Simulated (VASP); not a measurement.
# EuZn2Sb2 with optB86b-vdW + U: from relaxation to properties, part 2 of 6

What structure and properties does optB86b-vdW + U give EuZn2Sb2, and how near are they to the measured ones? The start is a computed cell from the Materials Project.

VASP 6.6.1, plane waves and PAW; the level of theory is named at each step.

So far: The starting structure; Relaxing cell and atoms (optB86b-vdW + U).

## Step 2: Relaxing cell and atoms (optB86b-vdW + U) (continued)

Level of this step: optB86b-vdW, DFT+U (Eu f 7 eV), spin-polarised from a ferromagnetic start (one magnetic atom a cell); plane waves and PAW (Eu, Zn, Sb) (VASP).

Parts of OUTCAR (step 2):

```text
ion  position               nearest neighbor table
   1  0.000  0.000  0.000-   4 3.29   5 3.29   4 3.29   5 3.29   4 3.29   5 3.29
   2  0.667  0.333  0.362-   5 2.70   5 2.70   5 2.70   4 2.79
   3  0.333  0.667  0.638-   4 2.70   4 2.70   4 2.70   5 2.79
   4  0.667  0.333  0.733-   3 2.70   3 2.70   3 2.70   2 2.79   1 3.29   1 3.29   1 3.29
   5  0.333  0.667  0.267-   2 2.70   2 2.70   2 2.70   3 2.79   1 3.29   1 3.29   1 3.29

  LATTYP: Found a hexagonal cell.
 ALAT       =     4.5108652591
 C/A-ratio  =     1.6676503770

 Subroutine GETGRP returns: Found 12 space group operations
 (whereof 12 operations were pure point group operations)

The static configuration has the point symmetry D_3d.

 Found     17 irreducible k-points:

   k-points           NKPTS =     17   k-points in BZ     NKDIM =     17   number of bands    NBANDS=     34

   dimension x,y,z NGX =    32 NGY =   32 NGZ =   54
   dimension x,y,z NGXF=    64 NGYF=   64 NGZF=  108

   ENCUT  =  450.0 eV  33.07 Ry    5.75 a.u.   7.80  7.80 13.01*2*pi/ulx,y,z

   NELECT =      51.0000    total number of electrons

 k-points in reciprocal lattice and weights: Automatic mesh
   0.00000000  0.00000000  0.00000000       0.009
   0.16666667 -0.00000000  0.00000000       0.056
   0.33333333 -0.00000000  0.00000000       0.056
   0.50000000  0.00000000  0.00000000       0.028
   0.16666667  0.16666667  0.00000000       0.056
   0.33333333  0.16666667  0.00000000       0.111
   0.33333333  0.33333333  0.00000000       0.019
   0.00000000  0.00000000  0.33333333       0.019
   0.16666667 -0.00000000  0.33333333       0.056
[...]
-0.16666667  0.50000000  0.33333333       0.111
   0.33333333  0.33333333  0.33333333       0.037

atom =   1  type =  1  l = 3

 onsite density matrix

spin component  1

  0.9771 -0.0000  0.0000 -0.0013  0.0000 -0.0000  0.0000
 -0.0000  0.9773  0.0000  0.0000  0.0016  0.0000  0.0000
  0.0000  0.0000  0.9772  0.0000 -0.0000  0.0016 -0.0000
 -0.0013  0.0000  0.0000  0.9786  0.0000  0.0000  0.0000
  0.0000  0.0016 -0.0000  0.0000  0.9772 -0.0000  0.0000
 -0.0000  0.0000  0.0016  0.0000 -0.0000  0.9773 -0.0000
  0.0000  0.0000 -0.0000  0.0000  0.0000 -0.0000  0.9791

spin component  2

  0.0008  0.0000  0.0000  0.0006  0.0000  0.0000 -0.0000
  0.0000  0.0015 -0.0000  0.0000 -0.0002 -0.0000 -0.0000
  0.0000 -0.0000  0.0007  0.0000 -0.0000 -0.0002 -0.0000
  0.0006  0.0000  0.0000  0.0007  0.0000  0.0000 -0.0000
  0.0000 -0.0002 -0.0000  0.0000  0.0007  0.0000  0.0000
  0.0000 -0.0000 -0.0002  0.0000  0.0000  0.0015  0.0000
 -0.0000 -0.0000 -0.0000 -0.0000  0.0000  0.0000  0.0005

 occupancies and eigenvectors

  o =  0.0001  v =  0.0000  0.0000  0.0000  0.0000  0.0000  0.0000  0.0000 -0.6691 -0.0000  0.0000  0.7432  0.0000 -0.0000  0.0000      0.0000  0.0000  0.0000  0.0000  0.0000  0.0000  0.0000  0.0000  0.0000  0.0000  0.0000  0.0000  0.0000  0.0000
  o =  0.0005  v =  0.0000  0.0000  0.0000  0.0000  0.0000  0.0000  0.0000 -0.0000  0.0000 -0.0000 -0.0000  0.0000 -0.0000 -1.0000      0.0000  0.0000  0.0000  0.0000  0.0000  0.0000  0.0000  0.0000  0.0000  0.0000  0.0000  0.0000  0.0000  0.0000
  o =  0.0006  v =  0.0000  0.0000  0.0000  0.0000  0.0000  0.0000  0.0000  0.0000 -0.2552 -0.2971  0.0000 -0.9164 -0.0827 -0.0000      0.0000  0.0000  0.0000  0.0000  0.0000  0.0000  0.0000  0.0000  0.0000  0.0000  0.0000  0.0000  0.0000  0.0000
  o =  0.0006  v =  0.0000  0.0000  0.0000  0.0000  0.0000  0.0000  0.0000 -0.0000 -0.0827  0.9164 -0.0000 -0.2971  0.2552 -0.0000      0.0000  0.0000  0.0000  0.0000  0.0000  0.0000  0.0000  0.0000  0.0000  0.0000  0.0000  0.0000  0.0000  0.0000
  o =  0.0014  v =  0.0000  0.0000  0.0000  0.0000  0.0000  0.0000  0.0000 -0.7432  0.0000 -0.0000 -0.6691 -0.0000  0.0000  0.0000      0.0000  0.0000  0.0000  0.0000  0.0000  0.0000  0.0000  0.0000  0.0000  0.0000  0.0000  0.0000  0.0000  0.0000
  o =  0.0015  v =  0.0000  0.0000  0.0000  0.0000  0.0000  0.0000  0.0000 -0.0000 -0.9203  0.0793 -0.0000  0.2563 -0.2847  0.0000      0.0000  0.0000  0.0000  0.0000  0.0000  0.0000  0.0000  0.0000  0.0000  0.0000  0.0000  0.0000  0.0000  0.0000
  o =  0.0015  v =  0.0000  0.0000  0.0000  0.0000  0.0000  0.0000  0.0000  0.0000 -0.2847 -0.2563  0.0000  0.0793  0.9203  0.0000      0.0000  0.0000  0.0000  0.0000  0.0000  0.0000  0.0000  0.0000  0.0000  0.0000  0.0000  0.0000  0.0000  0.0000
  o =  0.9757  v =  0.0000  0.6589 -0.2188 -0.0000 -0.6886  0.2094  0.0000  0.0000  0.0000  0.0000  0.0000  0.0000  0.0000  0.0000      0.0000  0.0000  0.0000  0.0000  0.0000  0.0000  0.0000  0.0000  0.0000  0.0000  0.0000  0.0000  0.0000  0.0000
  o =  0.9757  v = -0.0000  0.2094  0.6886  0.0000 -0.2188 -0.6589  0.0000  0.0000  0.0000  0.0000  0.0000  0.0000  0.0000  0.0000      0.0000  0.0000  0.0000  0.0000  0.0000  0.0000  0.0000  0.0000  0.0000  0.0000  0.0000  0.0000  0.0000  0.0000
  o =  0.9764  v =  0.8640 -0.0000 -0.0000  0.5035 -0.0000 -0.0000 -0.0000  0.0000  0.0000  0.0000  0.0000  0.0000  0.0000  0.0000      0.0000  0.0000  0.0000  0.0000  0.0000  0.0000  0.0000  0.0000  0.0000  0.0000  0.0000  0.0000  0.0000  0.0000
  o =  0.9788  v = -0.0000 -0.6886 -0.2094  0.0000 -0.6589 -0.2188  0.0000  0.0000  0.0000  0.0000  0.0000  0.0000  0.0000  0.0000      0.0000  0.0000  0.0000  0.0000  0.0000  0.0000  0.0000  0.0000  0.0000  0.0000  0.0000  0.0000  0.0000  0.0000
  o =  0.9788  v = -0.0000  0.2188 -0.6589  0.0000  0.2094 -0.6886 -0.0000  0.0000  0.0000  0.0000  0.0000  0.0000  0.0000  0.0000      0.0000  0.0000  0.0000  0.0000  0.0000  0.0000  0.0000  0.0000  0.0000  0.0000  0.0000  0.0000  0.0000  0.0000
  o =  0.9791  v =  0.0000  0.0000 -0.0000  0.0000  0.0000 -0.0000  1.0000  0.0000  0.0000  0.0000  0.0000  0.0000  0.0000  0.0000      0.0000  0.0000  0.0000  0.0000  0.0000  0.0000  0.0000  0.0000  0.0000  0.0000  0.0000  0.0000  0.0000  0.0000
  o =  0.9794  v =  0.5035 -0.0000 -0.0000 -0.8640 -0.0000 -0.0000 -0.0000  0.0000  0.0000  0.0000  0.0000  0.0000  0.0000  0.0000      0.0000  0.0000  0.0000  0.0000  0.0000  0.0000  0.0000  0.0000  0.0000  0.0000  0.0000  0.0000  0.0000  0.0000

 average (electrostatic) potential at core
       1 -36.8921       2 -35.4941       3 -35.4941       4 -87.9696       5 -87.9696

 E-fermi :   3.9891

 spin component 1
 k-point     1 :       0.0000    0.0000    0.0000
  band No.  band energies     occupation
    ...
     23       2.3525      1.00000
     24       2.3938      1.00000
     25       2.7598      1.00000
     26       2.7598      1.00000
     27       3.8325      0.98546
     28       4.4272     -0.00411
     29       4.4272     -0.00411
     30       4.5906     -0.00009
     31       5.2496     -0.00000
     32       5.7450     -0.00000
    ...

 k-point     2 :       0.1667   -0.0000    0.0000
  band No.  band energies     occupation
    ...
     25       2.3664      1.00000
     26       2.6601      1.00000
     27       2.7593      1.00000
     28       3.7501      1.03531
     29       3.8629      0.93336
     30       5.0720     -0.00000
     31       5.6849     -0.00000
     32       6.1887     -0.00000
     33       6.8193     -0.00000
     34       6.8395     -0.00000

 k-point     3 :       0.3333   -0.0000    0.0000
  band No.  band energies     occupation
    ...
     25       2.3577      1.00000
     26       2.3936      1.00000
     27       2.5660      1.00000
     28       2.9097      1.00000
     29       2.9836      1.00000
     30       4.5502     -0.00027
     31       6.2475     -0.00000
     32       6.7342     -0.00000
     33       7.3884     -0.00000
     34       7.3929     -0.00000

 k-point     4 :       0.5000    0.0000    0.0000
  band No.  band energies     occupation
    ...
     25       2.3614      1.00000
     26       2.3712      1.00000
     27       2.4211      1.00000
     28       2.5697      1.00000
     29       2.6475      1.00000
     30       4.2338     -0.03546
     31       6.3759     -0.00000
     32       6.6306     -0.00000
     33       7.9934      0.00000
     34       8.1919      0.00000

 k-point     5 :       0.1667    0.1667    0.0000
  band No.  band energies     occupation
    ...
     25       2.3652      1.00000
     26       2.4193      1.00000
     27       2.4518      1.00000
     28       2.7622      1.00000
     29       3.5066      1.00170
     30       5.5894     -0.00000
     31       6.1861     -0.00000
     32       6.5757     -0.00000
     33       6.7591     -0.00000
     34       7.3273     -0.00000

 k-point     6 :       0.3333    0.1667    0.0000
  band No.  band energies     occupation
    ...
     25       2.3606      1.00000
     26       2.3691      1.00000
     27       2.3841      1.00000
     28       2.4040      1.00000
     29       2.6922      1.00000
     30       5.6746     -0.00000
     31       6.5413     -0.00000
     32       6.6297     -0.00000
     33       7.3475     -0.00000
     34       7.7241     -0.00000

Total vdW correction in eV:     10.4724625

  Total       -0.0070418     -0.0070418      0.0449115      0.0000000      0.0000000     -0.0000000
  in kB       -0.0847972     -0.0847972      0.5408259      0.0000000      0.0000000     -0.0000000
  external PRESSURE =       0.1237438 kB  Pullay stress =       0.0000000 kB

  energy-cutoff  :      450.00
  volume of cell :      133.05
      direct lattice vectors                 reciprocal lattice vectors
     4.524817791 -0.000000000  0.000000000     0.221003374  0.127596358 -0.000000000
    -2.262408896  3.918607155 -0.000000000     0.000000000  0.255192715 -0.000000000
     0.000000000 -0.000000000  7.503745246    -0.000000000  0.000000000  0.133266784

 POSITION                                       TOTAL-FORCE (eV/Angst)
 -----------------------------------------------------------------------------------
      2.26241      3.91861     -0.00000        -0.000000      0.000000      0.000000
      2.26241      1.30620      2.71457         0.000000     -0.000000      0.004943
     -0.00000      2.61240      4.78918        -0.000000      0.000000     -0.004943
      2.26241      1.30620      5.51122         0.000000     -0.000000      0.008120
     -0.00000      2.61240      1.99252        -0.000000      0.000000     -0.008120
 -----------------------------------------------------------------------------------
    total drift:                                0.000000     -0.000000     -0.000000

  FREE ENERGIE OF THE ION-ELECTRON SYSTEM (eV)
  ---------------------------------------------------
  free  energy   TOTEN  =        -9.8866519639 eV

  energy  without entropy=       -9.8907891206  energy(sigma->0) =       -9.88803102

Total vdW correction in eV:     10.4724654

 reached required accuracy - stopping structural energy minimisation

 total charge
# of ion       s       p       d       f       tot
--------------------------------------------------
    1        2.027   5.740   0.269   6.842  14.879
    2        0.574   0.396   9.747   0.000  10.718
    3        0.574   0.396   9.747   0.000  10.718
    4        1.122   1.391   0.019   0.000   2.533
    5        1.122   1.391   0.019   0.000   2.533
--------------------------------------------------
tot          5.420   9.315  19.802   6.842  41.379

 magnetization (x)
# of ion       s       p       d       f       tot
--------------------------------------------------
    1       -0.012  -0.107   0.049   6.830   6.760
    2       -0.003  -0.005  -0.001   0.000  -0.009
    3       -0.003  -0.005  -0.001   0.000  -0.009
    4       -0.004  -0.017   0.001   0.000  -0.020
    5       -0.004  -0.017   0.001   0.000  -0.020
--------------------------------------------------
tot         -0.027  -0.151   0.049   6.830   6.702

[... 6 further parts left out ...]
```

The cell holds one magnetic atom, so no antiferromagnetic order fits into it. Experiment finds antiferromagnetic order in this phase (below 13 K, arxiv:1202.4004), so this ferromagnetic run describes another state. The k-mesh is coarse for a metal. The PAW data sets were made with PBE, which is usual practice but a small mismatch for other functionals. The run keeps the 12 symmetry operations of its start, so it cannot find a distortion of lower symmetry.

Relaxation path:

```tsv
step	energy less that of the first step (eV)	largest force (eV/Å)	pressure (GPa)	volume (Å³)
1	0.0000	0.0958	0.30	132.56
2	-0.0014	0.0505	-0.11	133.53
3	-0.0014	0.0522	-0.14	133.49
4	-0.0014	0.0560	-0.06	133.41
5	-0.0014	0.0545	-0.02	133.44
6	-0.0014	0.0530	-0.01	133.47
7	-0.0017	0.0429	-0.04	133.37
8	-0.0020	0.0122	-0.01	133.08
9	-0.0020	0.0081	0.01	133.05
```

```tsv
conventional cell, symmetrised	before	after	change
a (Å)	4.511	4.525	+0.3 %
b (Å)	4.511	4.525	+0.3 %
c (Å)	7.523	7.504	-0.2 %
volume (Å³/atom)	26.51	26.61	+0.4 %
```

The atoms that moved most (Å, as changes of fractional coordinates times the final cell):

```tsv
atom	dx	dy	dz	length
Sb5	0.000	0.000	-0.014	0.014
Sb4	0.000	0.000	0.014	0.014
```

Final coordinates:

```
Eu Zn Sb
1.0
     4.52482    0.00000    0.00000
    -2.26241    3.91861    0.00000
     0.00000    0.00000    7.50375
Eu Zn Sb
1 2 2
Direct
  0.00000 0.00000 0.00000
  0.66667 0.33333 0.36176
  0.33333 0.66667 0.63824
  0.66667 0.33333 0.73446
  0.33333 0.66667 0.26554
```

This step gave:

| Item | Value |
| --- | --- |
| electrons | 51 |
| bands | 34 |
| irreducible k-points | 17 |
| symmetry operations | 12 |
| free energy (TOTEN) | -9.887 eV |
| energy at zero smearing | -9.888 eV |
| Fermi energy | 3.989 eV |
| pressure | 0.01237 GPa |
| moment of the cell, from the last line of the log | 6.994 μB |
| metallic | yes |
| SCF cycles over all ionic steps | 77 |

Spin moment in the PAW sphere by atom:

```tsv
atom	spin moment in the PAW sphere (μB)
Eu1	6.76
Zn2	-0.01
Zn3	-0.01
Sb4	-0.02
Sb5	-0.02
```

It ends with a largest force of 0.008 eV/Å and a pressure of 0.01 GPa.

Measured cost of this study's runs, whether or not they are used above (VASP, optB86b-vdW+U, spin-polarised, EuZn2Sb2, 5 atoms, cutoff 450 eV), all on 4 MPI ranks of AMD EPYC 7R43 (Zen 3), shared host:

| run | k-mesh | wall time |
| --- | --- | --- |
| cell relaxation | 6×6×3 | 18 min |
| SCF | 6×6×3 | 2.4 min |
| SCF and bands | 6×6×3 | 12 min |
| SCF and DOS | 9×9×5 | 5.4 min |
| finite displacements | 8×8×4 | 60 min |

(Continued in part 3 of 6.)

[Lines on the potential files, build, host, timing and source positions are cut from VASP's logs without a mark.]

[Logs are printed without paths, hosts, clocks, repeated set-up lines and the standing remarks that a program may print on its own settings, such as how far it seeks lower states.]

[Hosts, paths, dates, database ids (printed as entryN), source tags and the programs' standing remarks are cut or masked in the printed files.]

[A measured line is paired with the nearest computed mode of its activity, which favours agreement.]

[In band tables of VASP the shares of atoms and orbitals are scaled to a sum of 1 inside the atoms' spheres.]
